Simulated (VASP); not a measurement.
# TiSb2: input slips in a relaxation and what they do

Some relaxations of TiSb2 get a fault in the input on purpose. Which of them show, and how? The starting structure is a measured crystal structure from the Crystallography Open Database. The first relaxation on each setting starts from this cell expanded by 3 % in volume.

Method: Kohn-Sham DFT with plane waves and PAW; PBEsol, in VASP 6.6.1.

## Step 1: Set-up

The structure is tetragonal, space group I4/mcm (No. 140). The conventional cell has a = 6.653 Å, b = 6.653 Å, c = 5.807 Å, α = 90.00°, β = 90.00°, γ = 90.00°. Nearest to Sb lie 1 Sb at 2.85 Å and 4 Ti at 2.92 Å. Ti has 2 Ti at 2.90 Å and 8 Sb at 2.92 Å nearest. Farther neighbours are not listed.

Structure file:

```cif
data_structure
_symmetry_space_group_name_H-M 'P 1'
_symmetry_Int_Tables_number 1
_cell_length_a 5.5282
_cell_length_b 5.5282
_cell_length_c 5.5282
_cell_angle_alpha 106.014
_cell_angle_beta 106.014
_cell_angle_gamma 116.633
_cell_volume 128.51
loop_
_atom_site_label
_atom_site_type_symbol
_atom_site_fract_x
_atom_site_fract_y
_atom_site_fract_z
_atom_site_occupancy
Sb1 Sb 0.84841 0.65159 0.50000 1
Sb2 Sb 0.34841 0.84841 0.19682 1
Sb3 Sb 0.15159 0.34841 0.50000 1
Sb4 Sb 0.65159 0.15159 0.80318 1
Ti5 Ti 0.75000 0.75000 0.00000 1
Ti6 Ti 0.25000 0.25000 0.00000 1
```

## Step 2: Reference relaxation

This run starts from the cell of an earlier relaxation, which isn't shown; the restart sets up the plane waves anew.

The input, INCAR:

```
SYSTEM = TiSb2
PREC = Accurate
ENCUT = 450
EDIFF = 1E-06
NELM = 100
ISMEAR = 1
SIGMA = 0.15
LREAL = .FALSE.
ALGO = Normal
GGA = PS
NBANDS = 28
LASPH = .TRUE.
LORBIT = 11
LWAVE = .FALSE.
LCHARG = .FALSE.
KPAR = 8
IBRION = 2
NSW = 50
ISIF = 3
EDIFFG = -0.006
```

The input, POSCAR:

```
TiSb2
1.0
   -3.3183104267      3.3183104267      2.8574531149
    3.3183104267     -3.3183104267      2.8574531149
    3.3183104267      3.3183104267     -2.8574531149
Sb Ti
4 2
Direct
    0.8469121216      0.6530878784      0.5000000000
    0.3469121216      0.8469121216      0.1938242431
    0.1530878784      0.3469121216      0.5000000000
    0.6530878784      0.1530878784      0.8061757569
    0.7500000000      0.7500000000      0.0000000000
    0.2500000000      0.2500000000      0.0000000000
```

The input, KPOINTS:

```
Automatic mesh
0
Gamma
8 8 8
0 0 0
```

Potentials, in the order of the species: Sb and Ti_sv (PBE family, release 64).

Command:

```console
$ mpirun -np 8 vasp_std
```

Output:

```text
[banner, memory and clock lines left out]
running    8 mpi-ranks, on    1 nodes
 distrk:  each k-point on    1 cores,    8 groups
 distr:  one band on    1 cores,    1 groups

 POSCAR found type information on POSCAR SbTi
 POSCAR found :  2 types and       6 ions
|                                                                             |
|           W    W    AA    RRRRR   N    N  II  N    N   GGGG   !!!           |
|           W    W   A  A   R    R  NN   N  II  NN   N  G    G  !!!           |
|           W    W  A    A  R    R  N N  N  II  N N  N  G       !!!           |
|           W WW W  AAAAAA  RRRRR   N  N N  II  N  N N  G  GGG   !            |
|           WW  WW  A    A  R   R   N   NN  II  N   NN  G    G                |
|           W    W  A    A  R    R  N    N  II  N    N   GGGG   !!!           |
|                                                                             |
|     For optimal performance we recommend to set                             |
|       NCORE = 2 up to number-of-cores-per-socket                            |
|     NCORE specifies how many cores store one orbital (NPAR=cpu/NCORE).      |
|     This setting can greatly improve the performance of VASP for DFT.       |
|     The default, NCORE=1 might be grossly inefficient on modern             |
|     multi-core architectures or massively parallel machines. Do your        |
|     Unfortunately you need to use the default for GW and RPA                |
|     calculations (for HF NCORE is supported but not extensively tested      |
|     yet).                                                                   |
|                                                                             |

|                                                                             |
|               ----> ADVICE to this user running VASP <----                  |
|                                                                             |
|     You enforced a specific xc type in the INCAR file but a different       |
|     [... a line on the potential file left out ...]
|     I HOPE YOU KNOW WHAT YOU ARE DOING!                                     |
|                                                                             |

 LDA part: xc-table for (Slater+PW92), standard interpolation
 POSCAR, INCAR and KPOINTS ok, starting setup
 FFT: planning ... GRIDC
 FFT: planning ... GRID_SOFT
 FFT: planning ... GRID
 WAVECAR not read
 entering main loop
       N       E                     dE             d eps       ncg     rms          rms(c)
DAV:   1     0.406607884853E+03    0.40661E+03   -0.18191E+04  3312   0.138E+03
DAV:   2     0.117290995199E+02   -0.39488E+03   -0.38630E+03  3500   0.403E+02
DAV:   3    -0.355107903401E+02   -0.47240E+02   -0.46331E+02  5468   0.122E+02
DAV:   4    -0.400311956860E+02   -0.45204E+01   -0.44959E+01  5168   0.326E+01
DAV:   5    -0.402925480107E+02   -0.26135E+00   -0.26124E+00  4816   0.658E+00    0.147E+01
DAV:   6    -0.391202491949E+02    0.11723E+01   -0.35913E+01  4788   0.366E+01    0.816E+00
DAV:   7    -0.378732356749E+02    0.12470E+01   -0.12942E+01  4644   0.212E+01    0.494E+00
DAV:   8    -0.377345629620E+02    0.13867E+00   -0.11156E+00  4228   0.758E+00    0.759E-01
DAV:   9    -0.377334100277E+02    0.11529E-02   -0.59332E-02  4956   0.189E+00    0.486E-01
DAV:  10    -0.377333425169E+02    0.67511E-04   -0.93034E-03  5224   0.816E-01    0.100E-01
DAV:  11    -0.377332064630E+02    0.13605E-03   -0.17176E-03  4596   0.315E-01    0.557E-02
DAV:  12    -0.377331928443E+02    0.13619E-04   -0.16758E-04  4732   0.778E-02    0.613E-03
DAV:  13    -0.377331921092E+02    0.73507E-06   -0.51704E-06  4216   0.171E-02
   1 F= -.37733192E+02 E0= -.37734022E+02  d E =-.377332E+02
 curvature:   0.00 expect dE= 0.000E+00 dE for cont linesearch  0.000E+00
 trial: gam= 0.00000 g(F)=  0.374E-06 g(S)=  0.179E-04 ort = 0.000E+00 (trialstep = 0.100E+01)
 search vector abs. value=  0.183E-04
 bond charge predicted
       N       E                     dE             d eps       ncg     rms          rms(c)
DAV:   1    -0.377332839946E+02   -0.91150E-04   -0.27494E-03  4384   0.544E-01    0.792E-02
DAV:   2    -0.377332368559E+02    0.47139E-04   -0.10061E-03  4628   0.248E-01    0.327E-02
DAV:   3    -0.377332001615E+02    0.36694E-04   -0.28952E-04  5116   0.901E-02    0.200E-02
DAV:   4    -0.377331942800E+02    0.58815E-05   -0.46477E-05  5308   0.512E-02    0.742E-03
DAV:   5    -0.377331954075E+02   -0.11275E-05   -0.58952E-06  3724   0.142E-02    0.485E-03
DAV:   6    -0.377331962644E+02   -0.85691E-06   -0.44267E-07  2272   0.486E-03
   2 F= -.37733196E+02 E0= -.37734022E+02  d E =-.415522E-05
 trial-energy change:   -0.000004  1 .order   -0.000008   -0.000018    0.000003
 step:   0.8490(harm=  0.8490)  dis= 0.00004  next Energy=   -37.733200 (dE=-0.775E-05)
 reached required accuracy - stopping structural energy minimisation
```

The job ended after 27 s (8 MPI ranks of Intel Xeon 6975P-C (Granite Rapids), shared host; peak memory 2.9 GiB; 3.4 min of CPU time).

Lines that name or quote the potential files are left out of all logs, and their timing lines are given in words.

Parts of OUTCAR (step 2):

```text
ion  position               nearest neighbor table
   1  0.847  0.653  0.500-   3 2.87   5 2.89   5 2.89   6 2.89   6 2.89   3 3.39   3 3.39   4 3.51
                             2 3.51   4 3.51   2 3.51   4 3.56   2 3.56   2 3.56   4 3.56
   2  0.347  0.847  0.194-   4 2.87   5 2.89   6 2.89   6 2.89   5 2.89   4 3.39   4 3.39   1 3.51
                             3 3.51   3 3.51   1 3.51   1 3.56   3 3.56   1 3.56   3 3.56
   3  0.153  0.347  0.500-   1 2.87   6 2.89   6 2.89   5 2.89   5 2.89   1 3.39   1 3.39   4 3.51
                             2 3.51   4 3.51   2 3.51   4 3.56   2 3.56   4 3.56   2 3.56
   4  0.653  0.153  0.806-   2 2.87   6 2.89   5 2.89   5 2.89   6 2.89   2 3.39   2 3.39   1 3.51
                             3 3.51   3 3.51   1 3.51   1 3.56   3 3.56   1 3.56   3 3.56
   5  0.750  0.750  0.000-   6 2.86   6 2.86   2 2.89   4 2.89   4 2.89   2 2.89   1 2.89   1 2.89
                             3 2.89   3 2.89
   6  0.250  0.250  0.000-   5 2.86   5 2.86   2 2.89   4 2.89   4 2.89   2 2.89   3 2.89   3 2.89
                             1 2.89   1 2.89

  LATTYP: Found a body centered tetragonal cell.
 ALAT       =     6.6366208534
 C/A-ratio  =     0.8611168780

 Subroutine GETGRP returns: Found 16 space group operations
 (whereof  8 operations were pure point group operations)

The static configuration has the point symmetry C_4h.
 The point group associated with its full space group is D_4h.

 Found     59 irreducible k-points:

   k-points           NKPTS =     59   k-points in BZ     NKDIM =     59   number of bands    NBANDS=     28

   dimension x,y,z NGX =    40 NGY =   40 NGZ =   40
   dimension x,y,z NGXF=    80 NGYF=   80 NGZF=   80

   ENCUT  =  450.0 eV  33.07 Ry    5.75 a.u.   9.50  9.50  9.50*2*pi/ulx,y,z

   NELECT =      44.0000    total number of electrons

 k-points in reciprocal lattice and weights: Automatic mesh
   0.00000000  0.00000000  0.00000000       0.002
   0.12500000  0.00000000 -0.00000000       0.016
   0.25000000  0.00000000 -0.00000000       0.016
   0.37500000  0.00000000 -0.00000000       0.016
   0.50000000  0.00000000 -0.00000000       0.008
   0.12500000  0.12500000 -0.00000000       0.016
   0.25000000  0.12500000 -0.00000000       0.031
   0.37500000  0.12500000 -0.00000000       0.031
   0.50000000  0.12500000 -0.00000000       0.031
[...]
-0.37500000 -0.37500000  0.37500000       0.004
   0.50000000  0.50000000  0.50000000       0.002

 average (electrostatic) potential at core
       1 -82.5663       2 -82.5663       3 -82.5663       4 -82.5663       5 -70.7663
       6 -70.7663

 E-fermi :   9.9512

 k-point     1 :       0.0000    0.0000    0.0000
  band No.  band energies     occupation
    ...
     18       6.8193      2.00000
     19       6.8193      2.00000
     20       7.4601      2.00000
     21       8.2090      2.00000
     22       9.0057      2.00000
     23      10.2961     -0.00541
     24      10.7359     -0.00000
     25      11.3896     -0.00000
     26      11.3896     -0.00000
     27      11.7838     -0.00000
    ...

 k-point     2 :       0.1250    0.0000   -0.0000
  band No.  band energies     occupation
    ...
     18       7.1881      2.00000
     19       7.1915      2.00000
     20       7.4790      2.00000
     21       8.1875      2.00000
     22       9.0186      2.00000
     23      10.5530     -0.00000
     24      10.7278     -0.00000
     25      11.2895     -0.00000
     26      11.3362     -0.00000
     27      11.8128     -0.00000
    ...

 k-point     3 :       0.2500    0.0000   -0.0000
  band No.  band energies     occupation
    ...
     18       7.5668      2.00000
     19       7.8034      2.00000
     20       8.0918      2.00000
     21       8.6290      2.00000
     22       9.1122      2.00000
     23      10.6445     -0.00000
     24      10.7934     -0.00000
     25      11.0811     -0.00000
     26      11.1122     -0.00000
     27      11.8343     -0.00000
    ...

  Total        0.0228686      0.0228686      0.0022786      0.0000000      0.0000000      0.0000000
  in kB        0.2912629      0.2912629      0.0290212      0.0000000      0.0000000      0.0000000
  external PRESSURE =       0.2038490 kB  Pullay stress =       0.0000000 kB

  energy-cutoff  :      450.00
  volume of cell :      125.80
      direct lattice vectors                 reciprocal lattice vectors
    -3.318128658  3.318128658  2.856392309     0.000000000  0.150687346  0.175045983
     3.318128658 -3.318128658  2.856392309     0.150687346  0.000000000  0.175045983
     3.318128658  3.318128658 -2.856392309     0.150687346  0.150687346  0.000000000

 POSITION                                       TOTAL-FORCE (eV/Angst)
 -----------------------------------------------------------------------------------
      1.01588      2.30225      2.85639        -0.000272      0.000272      0.000000
      2.30225     -1.01588      2.85639         0.000272      0.000272     -0.000000
      2.30225      1.01588      0.00000         0.000272     -0.000272      0.000000
      1.01588      4.33401     -0.00000        -0.000272     -0.000272      0.000000
      3.31813      3.31813      1.42820        -0.000000     -0.000000      0.000000
      0.00000      0.00000      1.42820        -0.000000      0.000000      0.000000
 -----------------------------------------------------------------------------------
    total drift:                               -0.000000     -0.000000      0.000000

  FREE ENERGIE OF THE ION-ELECTRON SYSTEM (eV)
  ---------------------------------------------------
  free  energy   TOTEN  =       -37.7331962644 eV

  energy  without entropy=      -37.7356742472  energy(sigma->0) =      -37.73402226

 reached required accuracy - stopping structural energy minimisation

 total charge
# of ion       s       p       d       tot
------------------------------------------
    1        1.155   1.259   0.049   2.463
    2        1.155   1.259   0.049   2.463
    3        1.155   1.259   0.049   2.463
    4        1.155   1.259   0.049   2.463
    5        2.161   6.106   2.024  10.292
    6        2.161   6.106   2.024  10.292
--------------------------------------------------
tot          8.943  17.250   4.244  30.437

[... 3 further parts left out ...]
```

The PAW data sets were made with PBE, which is usual practice but a small mismatch for other functionals. The run keeps the 16 symmetry operations of its start, so it cannot find a distortion of lower symmetry.

The reference relaxation ends at 20.966 Å³ an atom.

## Step 3: Relaxation with an ionic step far too long

A slip made on purpose: an ionic step far too long. Against step 2 the input has IBRION = 1 and POTIM = 2 (also changed: NELM and NSW).

Edit INCAR of step 2 so:

```diff
@@ -4,3 +4,3 @@
 EDIFF = 1E-06
-NELM = 100
+NELM = 60
 ISMEAR = 1
@@ -16,5 +16,6 @@
 KPAR = 8
-IBRION = 2
-NSW = 50
+IBRION = 1
+NSW = 30
 ISIF = 3
 EDIFFG = -0.006
+POTIM = 2
```

The input, POSCAR:

```
TiSb2
1.0
   -3.3593367955      3.3593367955      2.9322998895
    3.3593367955     -3.3593367955      2.9322998895
    3.3593367955      3.3593367955     -2.9322998895
Sb Ti
4 2
Direct
    0.8484100000      0.6515900000      0.5000000000
    0.3484100000      0.8484100000      0.1968200000
    0.1515900000      0.3484100000      0.5000000000
    0.6515900000      0.1515900000      0.8031800000
    0.7500000000      0.7500000000      0.0000000000
    0.2500000000      0.2500000000      0.0000000000
```

KPOINTS is that of step 2.

Command:

```console
$ mpirun -np 8 vasp_std
```

Output:

```text
[banner, memory and clock lines left out]
running    8 mpi-ranks, on    1 nodes
[...]
[... a notice as in an earlier step ...]

 [... a notice as in an earlier step ...]

 LDA part: xc-table for (Slater+PW92), standard interpolation
 POSCAR, INCAR and KPOINTS ok, starting setup
[...]
entering main loop
       N       E                     dE             d eps       ncg     rms          rms(c)
DAV:   1     0.400146855776E+03    0.40015E+03   -0.18087E+04  3344   0.136E+03
DAV:   2     0.119077915528E+02   -0.38824E+03   -0.37972E+03  3488   0.397E+02
DAV:   3    -0.357939107346E+02   -0.47702E+02   -0.46783E+02  5452   0.121E+02
DAV:   4    -0.403034613507E+02   -0.45096E+01   -0.44785E+01  5216   0.321E+01
[...]
DAV:  12    -0.376360994350E+02    0.18394E-04   -0.23404E-04  4692   0.899E-02    0.638E-03
DAV:  13    -0.376360979126E+02    0.15225E-05   -0.81990E-06  4344   0.214E-02    0.258E-03
DAV:  14    -0.376360980701E+02   -0.15754E-06   -0.84750E-07  2544   0.575E-03
   1 F= -.37636098E+02 E0= -.37637115E+02  d E =-.376361E+02
[... from here on, the cycles between the ionic steps are left out ...]
   2 F= -.32539921E+02 E0= -.32540701E+02  d E =0.509618E+01
   3 F= -.37713604E+02 E0= -.37714006E+02  d E =-.517368E+01
   4 F= -.37695801E+02 E0= -.37696630E+02  d E =0.178028E-01
   5 F= -.37735021E+02 E0= -.37735860E+02  d E =-.392198E-01
   6 F= -.37734670E+02 E0= -.37735473E+02  d E =0.351276E-03
   7 F= -.37735444E+02 E0= -.37736285E+02  d E =-.774123E-03
   8 F= -.37736030E+02 E0= -.37736857E+02  d E =-.586230E-03
 BRION: g(F)=  0.137E-05 g(S)=  0.636E-05 retain N=  2 mean eig= 0.44
 eig:   0.437  0.437
 reached required accuracy - stopping structural energy minimisation
```

Wall time 2.6 min (8 MPI ranks); peak memory 3.1 GiB; 21 min of CPU time.

Parts of OUTCAR (step 3):

```text
  Total        0.0092086      0.0092086      0.0053028      0.0000000     -0.0000000     -0.0000000
  in kB        0.1172208      0.1172208      0.0675018      0.0000000     -0.0000000     -0.0000000
  external PRESSURE =       0.1006478 kB  Pullay stress =       0.0000000 kB

 POSITION                                       TOTAL-FORCE (eV/Angst)
 -----------------------------------------------------------------------------------
      1.01611      2.30268      2.85680        -0.000942      0.000942      0.000000
      2.30268     -1.01611      2.85680         0.000942      0.000942      0.000000
      2.30268      1.01611      0.00000         0.000942     -0.000942      0.000000
      1.01611      4.33490      0.00000        -0.000942     -0.000942     -0.000000
      0.00000      0.00000      4.28520        -0.000000     -0.000000      0.000000
      0.00000      0.00000      1.42840         0.000000     -0.000000      0.000000
 -----------------------------------------------------------------------------------
    total drift:                               -0.000000     -0.000000      0.000000

  FREE ENERGIE OF THE ION-ELECTRON SYSTEM (eV)
  ---------------------------------------------------
  free  energy   TOTEN  =       -37.7360299454 eV

  energy  without entropy=      -37.7385125007  energy(sigma->0) =      -37.73685746

[... 2 parts as in an earlier step ...]

[... 2 further parts left out ...]
[key lines of the parts left out:]
E-fermi :   9.9437
```

With an ionic step far too long the cell ends at 20.977 Å³ an atom, +0.05 % from the reference.

## Step 4: Relaxation with a functional's name that the tag doesn't take

A slip made on purpose: a functional's name that the tag doesn't take. Against step 2 the input has GGA = PBESOL (also changed: NELM).

Edit INCAR of step 3 so:

```diff
@@ -9,3 +9,3 @@
 ALGO = Normal
-GGA = PS
+GGA = PBESOL
 NBANDS = 28
@@ -16,6 +16,5 @@
 KPAR = 8
-IBRION = 1
-NSW = 30
+IBRION = 2
+NSW = 50
 ISIF = 3
 EDIFFG = -0.006
-POTIM = 2
```

POSCAR is that of step 3.

KPOINTS is that of step 3.

Command:

```console
$ mpirun -np 8 vasp_std
```

Output:

```text
[banner, memory and clock lines left out]
running    8 mpi-ranks, on    1 nodes
[...]
|                                                                             |
|           W    W    AA    RRRRR   N    N  II  N    N   GGGG   !!!           |
|           W    W   A  A   R    R  NN   N  II  NN   N  G    G  !!!           |
|           W    W  A    A  R    R  N N  N  II  N N  N  G       !!!           |
|           W WW W  AAAAAA  RRRRR   N  N N  II  N  N N  G  GGG   !            |
|           WW  WW  A    A  R   R   N   NN  II  N   NN  G    G                |
|           W    W  A    A  R    R  N    N  II  N    N   GGGG   !!!           |
|                                                                             |
|     For optimal performance we recommend to set                             |
|       NCORE = 2 up to number-of-cores-per-socket                            |
|     NCORE specifies how many cores store one orbital (NPAR=cpu/NCORE).      |
|     This setting can greatly improve the performance of VASP for DFT.       |
[...]
|     calculations (for HF NCORE is supported but not extensively tested      |
|     yet).                                                                   |
|                                                                             |

|                                                                             |
|     EEEEEEE  RRRRRR   RRRRRR   OOOOOOO  RRRRRR      ###     ###     ###     |
|     E        R     R  R     R  O     O  R     R     ###     ###     ###     |
|     E        R     R  R     R  O     O  R     R     ###     ###     ###     |
|     EEEEE    RRRRRR   RRRRRR   O     O  RRRRRR       #       #       #      |
|     E        R   R    R   R    O     O  R   R                               |
|     E        R    R   R    R   O     O  R    R      ###     ###     ###     |
|     EEEEEEE  R     R  R     R  OOOOOOO  R     R     ###     ###     ###     |
|                                                                             |
|     Error: One of the selected functionals does not exist.                  |
|                                                                             |
|       ---->  I REFUSE TO CONTINUE WITH THIS SICK JOB ... BYE!!! <----       |
|                                                                             |

1
1
1
1
1
1
1
1
```

The job ended after 5.8 s (8 MPI ranks).

VASP stopped with this message: “Error: One of the selected functionals does not exist”.

[end of part 1 of 2]

[Lines on the potential files, build, host, timing and source positions are cut from VASP's logs without a mark.]

[Logs are printed without paths, hosts, clocks, repeated set-up lines and the standing remarks that a program may print on its own settings, such as how far it seeks lower states.]

[Hosts, paths, dates, database ids (printed as entryN), source tags and the programs' standing remarks are cut or masked in the printed files.]
